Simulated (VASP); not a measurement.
# Sc2C (P-3m1) in VASP: single point with PBEsol+D3(BJ)

Aim: the single point of Sc2C with PBEsol+D3(BJ).

Everything below comes from runs of VASP 6.6.1. Logs are shortened: lines on timing, memory, paths and dates and some standing lists are left out, and cuts for length are marked.

### Step 1. The cell of the first run

Symmetry: P-3m1, No. 164, trigonal system. Conventional cell: a = 3.333 Å, b = 3.333 Å, c = 5.650 Å, α = 90.00°, β = 90.00°, γ = 120.00°. Sc (site symmetry 3m) has 3 C at 2.28 Å within 3.0 Å. C (site symmetry -3m) has 6 Sc at 2.28 Å within 3.0 Å.

### Step 2. Single point, PBEsol+D3(BJ)

Input file INCAR:

```
PREC = Accurate
ENCUT = 520
EDIFF = 1E-7
ISMEAR = -1
SIGMA = 0.1
LREAL = F
LASPH = T
NELM = 80
ALGO = Normal
ISIF = 2
LWAVE = F
LCHARG = F
GGA = PS
IVDW = 12
NBANDS = 20
```

Input file KPOINTS:

```
regular mesh
0
Gamma
  10 10 5
```

Input file POSCAR:

```
Sc2C
1.0
    3.3328370000      0.0000000000      0.0000000000
   -1.6664190000      2.8863220000      0.0000000000
    0.0000000000      0.0000000000      5.6498680000
Sc C
2 1
Direct
    0.6666666667      0.3333333333      0.7175640000
    0.3333333333      0.6666666667      0.2824360000
    0.0000000000      0.0000000000      0.5000000000
```

Potentials or basis: VASP PAW PBE potentials, release 64 (Sc_sv, C).

Started as:

```bash
cat potpaw_PBE.64/Sc_sv/POTCAR potpaw_PBE.64/C/POTCAR > POTCAR
mpirun -np 1 vasp_std > vasp.out
```

OUTCAR:

```text
PREC = Accurate
   ENCUT = 520
   EDIFF = 1E-7
   ISMEAR = -1
   LREAL = F
   LASPH = T
   NELM = 80
   ISIF = 2
   GGA = PS
   IVDW = 12
 IVDW          = 12

 ion  position               nearest neighbor table
   1  0.667  0.333  0.718-   3 2.28   3 2.28   3 2.28   2 3.12   2 3.12   2 3.12
   2  0.333  0.667  0.282-   3 2.28   3 2.28   3 2.28   1 3.12   1 3.12   1 3.12
   3  0.000  0.000  0.500-   1 2.28   2 2.28   2 2.28   1 2.28   1 2.28   2 2.28

  LATTYP: Found a hexagonal cell.
 ALAT       =     3.3328370000
 C/A-ratio  =     1.6952128172

  Lattice vectors:

 A1 = (   3.3328370000,   0.0000000000,   0.0000000000)
 A2 = (  -1.6664190000,   2.8863220000,   0.0000000000)
 A3 = (   0.0000000000,   0.0000000000,   5.6498680000)

Analysis of symmetry for initial positions (statically):
=====================================================================
 Subroutine PRICEL returns:
 Original cell was already a primitive cell.

 Routine SETGRP: Setting up the symmetry group for a
 hexagonal supercell.

 Subroutine GETGRP returns: Found 12 space group operations
 (whereof 12 operations were pure point group operations)
 out of a pool of 24 trial point group operations.

The static configuration has the point symmetry D_3d.

Analysis of symmetry for dynamics (positions and initial velocities):
=====================================================================
 Subroutine PRICEL returns:
 Original cell was already a primitive cell.

 Routine SETGRP: Setting up the symmetry group for a
 hexagonal supercell.

 Subroutine GETGRP returns: Found 12 space group operations
 (whereof 12 operations were pure point group operations)
 out of a pool of 24 trial point group operations.

The dynamic configuration has the point symmetry D_3d.

 Subroutine INISYM returns: Found 12 space group operations
 (whereof 12 operations are pure point group operations),
 and found     1 'primitive' translations

----------------------------------------------------------------------------------------

                                     Primitive cell

  volume of cell :      54.3497

  direct lattice vectors                    reciprocal lattice vectors
     3.332837000  0.000000000  0.000000000     0.300044677  0.173230897  0.000000000
    -1.666419000  2.886322000  0.000000000     0.000000000  0.346461691  0.000000000
     0.000000000  0.000000000  5.649868000     0.000000000  0.000000000  0.176995286

  length of vectors
     3.332837000  3.332837676  5.649868000     0.346461761  0.346461691  0.176995286

  position of ions in fractional coordinates (direct lattice)
     0.666666667  0.333333333  0.717564000
     0.333333333  0.666666667  0.282436000
     0.000000000  0.000000000  0.500000000

  ion indices of the primitive-cell ions
   primitive index   ion index
                 1           1
                 2           2
                 3           3

----------------------------------------------------------------------------------------

 KPOINTS: regular mesh

Automatic generation of k-mesh.
 Grid dimensions read from file:
 generate k-points for:   10   10    5

 Generating k-lattice:

  Cartesian coordinates                     Fractional coordinates (reciprocal lattice)
     0.030004468  0.017323090  0.000000000     0.100000000  0.000000000  0.000000000
     0.000000000  0.034646169  0.000000000     0.000000000  0.100000000  0.000000000
     0.000000000  0.000000000  0.035399057     0.000000000  0.000000000  0.200000000

  Length of vectors
     0.034646176  0.034646169  0.035399057

  Shift w.r.t. Gamma in fractional coordinates (k-lattice)
     0.000000000  0.000000000  0.000000000

 Subroutine IBZKPT returns following result:
 ===========================================

 Found     58 irreducible k-points:

 Following reciprocal coordinates:
            Coordinates               Weight
  0.000000  0.000000  0.000000      1.000000
  0.100000  0.000000  0.000000      6.000000
  0.200000  0.000000  0.000000      6.000000
  0.300000  0.000000  0.000000      6.000000
  0.400000  0.000000  0.000000      6.000000
  0.500000  0.000000  0.000000      3.000000
[... 16 lines left out ...]
  0.000000  0.400000  0.200000      6.000000
  0.500000  0.000000  0.200000      6.000000
 [... further k-points ...]
   k-points           NKPTS =     58   k-points in BZ     NKDIM =     58   number of bands    NBANDS=     20
   number of dos      NEDOS =    301   number of ions     NIONS =      3
   total plane-waves  NPLWV =  32928
   dimension x,y,z NGX =    28 NGY =   28 NGZ =   42
   dimension x,y,z NGXF=    56 NGYF=   56 NGZF=   84
   ions per type =               2   1
   NGX,Y,Z   is equivalent  to a cutoff of  13.97, 13.97, 12.36 a.u.
   NGXF,Y,Z  is equivalent  to a cutoff of  27.93, 27.93, 24.72 a.u.
 SYSTEM =  unknown system
   PREC   = accura    normal or accurate (medium, high low for compatibility)
   ISTART =      0    job   : 0-new  1-cont  2-samecut
   ICHARG =      2    charge: 1-file 2-atom 10-const
   ISPIN  =      1    spin polarized calculation?
   LNONCOLLINEAR =      F non collinear calculations
   LSORBIT =      F    spin-orbit coupling
   LASPH  =      T    aspherical Exc in radial PAW
   ENCUT  =  520.0 eV  38.22 Ry    6.18 a.u.   6.20  6.20 10.51*2*pi/ulx,y,z
   NELM   =     80;   NELMIN=  2; NELMDL= -5     # of ELM steps
   EDIFF  = 0.1E-06   stopping-criterion for ELM
   LREAL  =      F    real-space projection
   EDIFFG = 0.1E-05   stopping-criterion for IOM
   NSW    =      0    number of steps for IOM
   IBRION =     -1    ionic relax: 0-MD 1-quasi-New 2-CG
   NFREE  =      0    steps in history (QN), initial steepest desc. (CG)
   ISIF   =      2    stress and relaxation
   ISYM   =      2    0-nonsym 1-usesym 2-fastsym
   POTIM  = 0.5000    time-step for ionic-motion
   TEBEG  =    0.0;   TEEND  =   0.0 temperature during run
   PSTRESS=    0.0 pullay stress
   NELECT =      26.0000    total number of electrons
   NUPDOWN=      -1.0000    fix difference up-down
   EMIN   =  10.00;   EMAX   =-10.00  energy-range for DOS
   EFERMI =   0.00;   METHOD = LEGACY
   ISMEAR =    -1;   SIGMA  =   0.10  broadening in eV -4-tet -1-fermi 0-gaus
   EFERMI_NEDOS =   21; number of points for ismear=-14 and -15
   IALGO  =     38    algorithm
   IMIX   =      4    mixing-type and parameters
     AMIX     =   0.40;   BMIX     =  1.00
     AMIX_MAG =   1.60;   BMIX_MAG =  1.00
  volume/ion in A,a.u.               =      18.12       122.26
  Fermi-wavevector in a.u.,A,eV,Ry     =   1.280364  2.419538 22.304477  1.639333
  Thomas-Fermi vector in A             =   2.412796
   LORBIT       =      0    0 simple, 1 ext, 2 COOP (PROOUT), +10 PAW based schemes
   GGA     = PS    functional components
   LHFCALC =     F    Hartree Fock is set to
   AEXX    =    0.0000 exact exchange contribution
   IVDW    =    12    specifies the selected vdW correction
   LEPSILON=     F    determine dielectric tensor
   LRPA    =     F    only Hartree local field effects (RPA)
 non-spin polarized calculation
  energy-cutoff  :      520.00
  volume of cell :       54.35
 maximum number of plane-waves:      1485
 NGX is ok and might be reduce to    28
   NGX = 13   NGY = 13   NGZ = 21

 number of electron      26.0000000 magnetization

 Free energy of the ion-electron system (eV)
  ---------------------------------------------------
  ext. energy  EPLUGINS =         0.00000000
  ---------------------------------------------------
  free energy    TOTEN  =       -24.24350389 eV

  energy without entropy =      -24.15811267  energy(sigma->0) =      -24.20080828

 E-fermi :   3.8805     XC(G=0): -10.3003

 val. band max:        3.8499933222   @ k =   0.4000   0.1000   0.0000
 cond. band min:       3.8943897897   @ k =   0.5000   0.0000   0.2000
 fundamental gap:      0.0443964675
 Fermi energy:         3.8805265795

 k-point     1 :       0.0000    0.0000    0.0000
  band No.  band energies     occupation
      1     -44.9568      2.00000
      2     -44.8947      2.00000
      3     -23.9009      2.00000
      4     -23.5502      2.00000
      5     -23.5502      2.00000
      6     -23.5118      2.00000
[... 12 lines left out ...]
     19       7.3563      0.00000
     20       7.3563      0.00000

 k-point     2 :       0.1000    0.0000    0.0000
  band No.  band energies     occupation
      1     -44.9522      2.00000
      2     -44.8928      2.00000
      3     -23.8911      2.00000
      4     -23.5855      2.00000
      5     -23.5607      2.00000
      6     -23.5253      2.00000
[... 12 lines left out ...]
     19       7.4583      0.00000
     20       7.5172      0.00000

 k-point     3 :       0.2000    0.0000    0.0000
  band No.  band energies     occupation
      1     -44.9398      2.00000
      2     -44.8881      2.00000
      3     -23.8667      2.00000
      4     -23.6663      2.00000
      5     -23.5862      2.00000
      6     -23.5859      2.00000
[... 12 lines left out ...]
     19       7.7115      0.00000
     20       7.7554      0.00000

 k-point     4 :       0.3000    0.0000    0.0000
  band No.  band energies     occupation
      1     -44.9234      2.00000
      2     -44.8833      2.00000
      3     -23.8473      2.00000
      4     -23.7581      2.00000
      5     -23.6464      2.00000
      6     -23.6152      2.00000
[... 12 lines left out ...]
     19       7.8929      0.00000
     20       7.9838      0.00000

 k-point     5 :       0.4000    0.0000    0.0000
  band No.  band energies     occupation
      1     -44.9085      2.00000
      2     -44.8812      2.00000
      3     -23.8672      2.00000
      4     -23.8151      2.00000
      5     -23.6656      2.00000
      6     -23.6376      2.00000
[... 12 lines left out ...]
     19       7.9514      0.00000
     20       8.0513      0.00000
[... 353 lines left out ...]
      6     -23.6129      2.00000
[... 12 lines left out ...]
     19       7.7151      0.00000
     20       7.7779      0.00000

 k-point    22 :       0.4000    0.0000    0.2000
  band No.  band energies     occupation
      1     -44.9077      2.00000
      2     -44.8819      2.00000
      3     -23.8792      2.00000
      4     -23.8113      2.00000
      5     -23.6563      2.00000
      6     -23.6347      2.00000
[... 12 lines left out ...]
     19       7.9303      0.00000
     20       8.0018      0.00000

 k-point    23 :       0.0000    0.4000    0.2000
  band No.  band energies     occupation
      1     -44.9077      2.00000
      2     -44.8819      2.00000
      3     -23.8645      2.00000
      4     -23.8308      2.00000
      5     -23.6519      2.00000
      6     -23.6349      2.00000
[... 12 lines left out ...]
     19       7.7261      0.00000
     20       7.8191      0.00000

 k-point    24 :       0.5000    0.0000    0.2000
  band No.  band energies     occupation
      1     -44.9011      2.00000
      2     -44.8819      2.00000
      3     -23.8939      2.00000
      4     -23.8383      2.00000
      5     -23.6483      2.00000
      6     -23.6430      2.00000
[... 12 lines left out ...]
     19       7.8946      0.00000
     20       7.9654      0.00000

 [... further k-points ...]

------------------------ aborting loop because EDIFF is reached ----------------------------------------

 Edisp (eV)   -0.92574

 E8    (eV) :    -0.6352

  FORCE on cell =-STRESS in cart. coord.  units (eV):
  Direction    XX          YY          ZZ          XY          YZ          ZX
  --------------------------------------------------------------------------------------
  -------------------------------------------------------------------------------------
  Total      -2.12527    -2.12527    -1.81661     0.00000    -0.00000     0.00000
  in kB     -62.65102   -62.65104   -53.55181     0.00001    -0.00000     0.00000
  external pressure =      -59.62 kB  Pullay stress =        0.00 kB

 VOLUME and BASIS-vectors are now :
 -----------------------------------------------------------------------------
  energy-cutoff  :      520.00
  volume of cell :       54.35
      direct lattice vectors                 reciprocal lattice vectors
     3.332837000  0.000000000  0.000000000     0.300044677  0.173230897  0.000000000
    -1.666419000  2.886322000  0.000000000     0.000000000  0.346461691  0.000000000
     0.000000000  0.000000000  5.649868000     0.000000000  0.000000000  0.176995286

 POSITION                                       TOTAL-FORCE (eV/Angst)
 -----------------------------------------------------------------------------------
      1.66642      0.96211      4.05414         0.000000      0.000000     -0.269847
     -0.00000      1.92421      1.59573        -0.000000      0.000000      0.269847
      0.00000      0.00000      2.82493        -0.000000      0.000000      0.000000
 -----------------------------------------------------------------------------------
    total drift:                               -0.000000      0.000000      0.000000

  FREE ENERGIE OF THE ION-ELECTRON SYSTEM (eV)
  ---------------------------------------------------
  free  energy   TOTEN  =       -25.1692438041 eV

  energy  without entropy=      -25.0838525856  energy(sigma->0) =      -25.12654819
```

It took 63 s on 1 thread of Intel Xeon Platinum 8375C at 2.90GHz (Ice Lake), shared host; peak memory 0.22 GiB.

What came out:

```
Free energy                : -25.1692 eV
Pressure                   : -6.0 GPa
Largest force              : 0.270 eV/Å
Band gap on the k mesh     : zero (bands 13 and 14 overlap by 0.36 eV)
Dispersion energy per atom : -0.309 eV
```

Forces in eV/Å, atoms in the order of the input:
```
Sc   0.000  0.000 -0.270
Sc   0.000  0.000  0.270
C    0.000  0.000  0.000
```

Caveat: the cell stands under tension; the PAW data sets were made with another functional, which shifts forces and pressure a little.

The gap in the log of VASP goes by the Fermi energy; the results here count the filled bands.